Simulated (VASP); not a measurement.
# GdTl3 (Pm-3m) in VASP: single point with PBEsol

Aim: the single point of GdTl3 with PBEsol.

Program: VASP 6.6.1. These are calculated values, not measurements. Logs are shortened: lines on timing, memory, paths and dates and some standing lists are left out, and cuts for length are marked.

### 1 The cell of the first run

It takes space group Pm-3m (No. 221, cubic). The conventional cell has a = 4.690 Å, b = 4.690 Å, c = 4.690 Å, α = 90.00°, β = 90.00°, γ = 90.00°. Within 4.4 Å of Gd (site symmetry m-3m) lie 12 Tl at 3.32 Å. Within 4.4 Å of Tl (site symmetry 4/mmm) lie 4 Gd at 3.32 Å and 8 Tl at 3.32 Å. Within 4.4 Å of Tl (site symmetry 4/mmm) lie 4 Gd at 3.32 Å and 8 Tl at 3.32 Å.

### 2 Single point, PBEsol, collinear spin, antiferromagnetic start

Input file INCAR:

```
ALGO = Normal
EDIFF = 1E-6
ENCUT = 520
GGA = PS
ISIF = 2
ISMEAR = -1
ISPIN = 2
KPAR = 4
LASPH = True
LCHARG = False
LMAXMIX = 6
LORBIT = 11
LREAL = False
LWAVE = False
MAGMOM = 8.4 -8.4 0 0 0 0 0 0
NBANDS = 71
NELM = 150
PREC = Accurate
SIGMA = 0.1
```

Input file KPOINTS:

```
k-points
0
Gamma
  6 6 3
```

Input file POSCAR:

```
GdTl3
1.0
    4.6900000000      0.0000000000      0.0000000000
    0.0000000000      4.6900000000      0.0000000000
    0.0000000000      0.0000000000      9.3800000000
Gd Tl
2 6
Direct
    0.0000000000      0.0000000000      0.0000000000
    0.0000000000      0.0000000000      0.5000000000
    0.0000000000      0.5000000000      0.2500000000
    0.5000000000      0.0000000000      0.2500000000
    0.5000000000      0.5000000000      0.0000000000
    0.0000000000      0.5000000000      0.7500000000
    0.5000000000      0.0000000000      0.7500000000
    0.5000000000      0.5000000000      0.5000000000
```

Potentials or basis: VASP PAW PBE potentials, release 64 (Gd, Tl_d).

The run is started by

```sh
> cat potpaw_PBE.64/Gd/POTCAR potpaw_PBE.64/Tl_d/POTCAR > POTCAR
> mpirun -np 4 vasp_std > vasp.out
```

OUTCAR:

```text
EDIFF = 1E-6
   ENCUT = 520
   GGA = PS
   ISIF = 2
   ISMEAR = -1
   ISPIN = 2
   LASPH = True
   LORBIT = 11
   LREAL = False
   NELM = 150
   PREC = Accurate

 ion  position               nearest neighbor table
   1  0.000  0.000  0.000-   3 3.32   4 3.32   5 3.32   6 3.32   7 3.32   3 3.32   5 3.32   6 3.32
                             4 3.32   5 3.32   7 3.32   5 3.32
   2  0.000  0.000  0.500-   3 3.32   4 3.32   6 3.32   7 3.32   8 3.32   3 3.32   6 3.32   8 3.32
                             4 3.32   7 3.32   8 3.32   8 3.32
   3  0.000  0.500  0.250-   1 3.32   2 3.32   4 3.32   5 3.32   8 3.32   1 3.32   2 3.32   4 3.32
                             4 3.32   5 3.32   8 3.32   4 3.32
   4  0.500  0.000  0.250-   1 3.32   2 3.32   3 3.32   5 3.32   8 3.32   3 3.32   5 3.32   8 3.32
                             1 3.32   2 3.32   3 3.32   3 3.32
   5  0.500  0.500  0.000-   1 3.32   3 3.32   4 3.32   6 3.32   7 3.32   1 3.32   4 3.32   7 3.32
                             1 3.32   3 3.32   6 3.32   1 3.32
   6  0.000  0.500  0.750-   1 3.32   2 3.32   5 3.32   7 3.32   8 3.32   1 3.32   2 3.32   7 3.32
                             5 3.32   7 3.32   8 3.32   7 3.32
   7  0.500  0.000  0.750-   1 3.32   2 3.32   5 3.32   6 3.32   8 3.32   5 3.32   6 3.32   8 3.32
                             1 3.32   2 3.32   6 3.32   6 3.32
   8  0.500  0.500  0.500-   2 3.32   3 3.32   4 3.32   6 3.32   7 3.32   2 3.32   4 3.32   7 3.32
                             2 3.32   3 3.32   6 3.32   2 3.32

  LATTYP: Found a simple tetragonal cell.
 ALAT       =     4.6900000000
 C/A-ratio  =     2.0000000000

  Lattice vectors:

 A1 = (   4.6900000000,   0.0000000000,   0.0000000000)
 A2 = (   0.0000000000,   4.6900000000,   0.0000000000)
 A3 = (   0.0000000000,   0.0000000000,   9.3800000000)

Analysis of symmetry for initial positions (statically):
=====================================================================
 Subroutine PRICEL returns following result:

  LATTYP: Found a simple cubic cell.
 ALAT       =     4.6900000000
[... 12 lines left out ...]
 Subroutine GETGRP returns: Found 16 space group operations
 (whereof 16 operations were pure point group operations)
 out of a pool of 16 trial point group operations.

The static configuration has the point symmetry D_4h.

Analysis of symmetry for dynamics (positions and initial velocities):
=====================================================================
 Subroutine PRICEL returns following result:

  LATTYP: Found a simple cubic cell.
 ALAT       =     4.6900000000
[... 12 lines left out ...]
 Subroutine GETGRP returns: Found 16 space group operations
 (whereof 16 operations were pure point group operations)
 out of a pool of 16 trial point group operations.

The dynamic configuration has the point symmetry D_4h.

Analysis of structural, dynamic, and magnetic symmetry:
=====================================================================
 Subroutine PRICEL returns following result:

  LATTYP: Found a simple cubic cell.
 ALAT       =     4.6900000000
[... 12 lines left out ...]
 Subroutine GETGRP returns: Found 16 space group operations
 (whereof 16 operations were pure point group operations)
 out of a pool of 16 trial point group operations.

The overall configuration has the point symmetry D_4h.

 Subroutine INISYM returns: Found 16 space group operations
 (whereof 16 operations are pure point group operations),
 and found     2 'primitive' translations

----------------------------------------------------------------------------------------

                                     Primitive cell

  volume of cell :     103.1617

  direct lattice vectors                    reciprocal lattice vectors
     4.690000000  0.000000000  0.000000000     0.213219616  0.000000000  0.000000000
     0.000000000  4.690000000  0.000000000     0.000000000  0.213219616  0.000000000
     0.000000000  0.000000000  4.690000000     0.000000000  0.000000000  0.213219616

  length of vectors
     4.690000000  4.690000000  4.690000000     0.213219616  0.213219616  0.213219616

  position of ions in fractional coordinates (direct lattice)
[... 66 lines left out ...]
   NGX,Y,Z   is equivalent  to a cutoff of  12.76, 12.76, 12.41 a.u.
   NGXF,Y,Z  is equivalent  to a cutoff of  25.52, 25.52, 24.81 a.u.
 SYSTEM =  unknown system
   PREC   = accura    normal or accurate (medium, high low for compatibility)
   ISTART =      0    job   : 0-new  1-cont  2-samecut
   ICHARG =      2    charge: 1-file 2-atom 10-const
   ISPIN  =      2    spin polarized calculation?
   LNONCOLLINEAR =      F non collinear calculations
   LSORBIT =      F    spin-orbit coupling
   LASPH  =      T    aspherical Exc in radial PAW
   ENCUT  =  520.0 eV  38.22 Ry    6.18 a.u.   8.72  8.72 17.44*2*pi/ulx,y,z
   NELM   =    150;   NELMIN=  2; NELMDL= -5     # of ELM steps
   EDIFF  = 0.1E-05   stopping-criterion for ELM
   LREAL  =      F    real-space projection
   EDIFFG = 0.1E-04   stopping-criterion for IOM
   NSW    =      0    number of steps for IOM
   IBRION =     -1    ionic relax: 0-MD 1-quasi-New 2-CG
   NFREE  =      0    steps in history (QN), initial steepest desc. (CG)
   ISIF   =      2    stress and relaxation
   ISYM   =      2    0-nonsym 1-usesym 2-fastsym
   POTIM  = 0.5000    time-step for ionic-motion
   TEBEG  =    0.0;   TEEND  =   0.0 temperature during run
   PSTRESS=    0.0 pullay stress
   NELECT =     114.0000    total number of electrons
   NUPDOWN=      -1.0000    fix difference up-down
   EMIN   =  10.00;   EMAX   =-10.00  energy-range for DOS
   EFERMI =   0.00;   METHOD = LEGACY
   ISMEAR =    -1;   SIGMA  =   0.10  broadening in eV -4-tet -1-fermi 0-gaus
   EFERMI_NEDOS =   21; number of points for ismear=-14 and -15
   IALGO  =     38    algorithm
   IMIX   =      4    mixing-type and parameters
     AMIX     =   0.40;   BMIX     =  1.00
     AMIX_MAG =   1.60;   BMIX_MAG =  1.00
  volume/ion in A,a.u.               =      25.79       174.04
  Fermi-wavevector in a.u.,A,eV,Ry     =   1.343364  2.538589 24.553428  1.804626
  Thomas-Fermi vector in A             =   2.471444
   LORBIT       =     11    0 simple, 1 ext, 2 COOP (PROOUT), +10 PAW based schemes
   GGA     = PS    functional components
   LHFCALC =     F    Hartree Fock is set to
   AEXX    =    0.0000 exact exchange contribution
   IVDW    =     0    specifies the selected vdW correction
   LEPSILON=     F    determine dielectric tensor
   LRPA    =     F    only Hartree local field effects (RPA)
 spin polarized calculation
  energy-cutoff  :      520.00
  volume of cell :      206.32
 maximum number of plane-waves:      5575
 NGX is ok and might be reduce to    36
   NGX = 17   NGY = 17   NGZ = 35

 number of electron     114.0000004 magnetization       0.0000000

 number of electron     114.0000004 magnetization      -0.0000000

 Free energy of the ion-electron system (eV)
  ---------------------------------------------------
  ext. energy  EPLUGINS =         0.00000000
  ---------------------------------------------------
  free energy    TOTEN  =       -42.71766973 eV

  energy without entropy =      -42.56690692  energy(sigma->0) =      -42.64228832

 E-fermi :   6.6956     XC(G=0): -11.0106

 val. band max:        6.6174343622   @ k =   0.5000   0.0000   0.0000
 cond. band min:       6.7773441027   @ k =   0.1667   0.1667   0.3333
 fundamental gap:      0.1599097405
 Fermi energy:         6.6956427734

 spin component 1

 k-point     1 :       0.0000    0.0000    0.0000
  band No.  band energies     occupation
      1     -38.5284      1.00000
      2     -35.4182      1.00000
      3     -15.9853      1.00000
      4     -15.9617      1.00000
      5     -15.9617      1.00000
      6     -13.7627      1.00000
[... 1429 lines left out ...]
     68       9.2368      0.00000
     69       9.9375      0.00000
 Fermi energy:         6.6956427734

 spin component 2

 k-point     1 :       0.0000    0.0000    0.0000
  band No.  band energies     occupation
      1     -38.5284      1.00000
      2     -35.4182      1.00000
      3     -15.9853      1.00000
      4     -15.9617      1.00000
      5     -15.9617      1.00000
      6     -13.7627      1.00000
[... 1429 lines left out ...]
     68       9.2368      0.00000
     69       9.9375      0.00000
 [bands above 69 left out]

------------------------ aborting loop because EDIFF is reached ----------------------------------------

  FORCE on cell =-STRESS in cart. coord.  units (eV):
  Direction    XX          YY          ZZ          XY          YZ          ZX
  --------------------------------------------------------------------------------------
  -------------------------------------------------------------------------------------
  Total        0.3296780      0.3296780      0.3481107      0.0000000     -0.0000000      0.0000000
  in kB        2.5600708      2.5600708      2.7032078      0.0000000     -0.0000000      0.0000000
  external PRESSURE =       2.6077832 kB  Pullay stress =       0.0000000 kB

 VOLUME and BASIS-vectors are now :
 -----------------------------------------------------------------------------
  energy-cutoff  :      520.00
  volume of cell :      206.32
      direct lattice vectors                 reciprocal lattice vectors
     4.690000000  0.000000000  0.000000000     0.213219616  0.000000000  0.000000000
     0.000000000  4.690000000  0.000000000     0.000000000  0.213219616  0.000000000
     0.000000000  0.000000000  9.380000000     0.000000000  0.000000000  0.106609808

 POSITION                                       TOTAL-FORCE (eV/Angst)
 -----------------------------------------------------------------------------------
      0.00000      0.00000      0.00000        -0.000000     -0.000000      0.000000
      0.00000      0.00000      4.69000        -0.000000     -0.000000      0.000000
      0.00000      2.34500      2.34500        -0.000000      0.000000      0.000000
      2.34500      0.00000      2.34500         0.000000     -0.000000      0.000000
      2.34500      2.34500      0.00000        -0.000000     -0.000000      0.000000
      0.00000      2.34500      7.03500        -0.000000      0.000000      0.000000
      2.34500      0.00000      7.03500        -0.000000     -0.000000      0.000000
      2.34500      2.34500      4.69000        -0.000000     -0.000000     -0.000000
 -----------------------------------------------------------------------------------
    total drift:                                0.000000      0.000000      0.000000

  FREE ENERGIE OF THE ION-ELECTRON SYSTEM (eV)
  ---------------------------------------------------
  free  energy   TOTEN  =       -42.7176697268 eV

  energy  without entropy=      -42.5669069174  energy(sigma->0) =      -42.64228832

 total charge

# of ion       s       p       d       f       tot
--------------------------------------------------
    1        2.023   5.570   0.545   7.053  15.191
    2        2.023   5.570   0.545   7.053  15.191
    3        1.103   0.570   9.625   0.000  11.298
    4        1.103   0.570   9.625   0.000  11.298
    5        1.103   0.569   9.625   0.000  11.297
    6        1.103   0.570   9.625   0.000  11.298
    7        1.103   0.570   9.625   0.000  11.298
    8        1.103   0.569   9.625   0.000  11.297
--------------------------------------------------
tot         10.664  14.557  58.839  14.107  98.167

 magnetization (x)

# of ion       s       p       d       f       tot
--------------------------------------------------
    1       -0.001  -0.071   0.116   6.741   6.786
    2        0.001   0.071  -0.116  -6.741  -6.786
    3        0.000   0.000   0.000   0.000   0.000
    4        0.000   0.000   0.000   0.000   0.000
    5       -0.006   0.005   0.001   0.000   0.001
    6        0.000   0.000   0.000   0.000   0.000
    7        0.000   0.000   0.000   0.000   0.000
    8        0.006  -0.005  -0.001   0.000  -0.001
--------------------------------------------------
tot          0.000   0.000  -0.000  -0.000  -0.000
```

Wall time 6 min (4 MPI ranks of Intel Xeon 6975P-C (Granite Rapids), shared host); peak memory 0.66 GiB.

What came out:

* Free energy: -42.7177 eV
* Pressure: 0.3 GPa
* Band gap on the k mesh: zero (filled and empty bands overlap)
* Net moment: 0.00 μB per cell
* Site moments: Gd +6.79, -6.79; Tl +0.00, -0.00 (each value once) μB
* Valence electrons inside the program's atomic spheres: Gd 15.19; Tl 11.30

Caveat: the PAW data sets were made with another functional, which shifts forces and pressure a little; spin-orbit coupling is left out, which moves the levels of the heavy elements; semilocal functionals describe open f shells poorly, which spoils levels, moments and volumes.
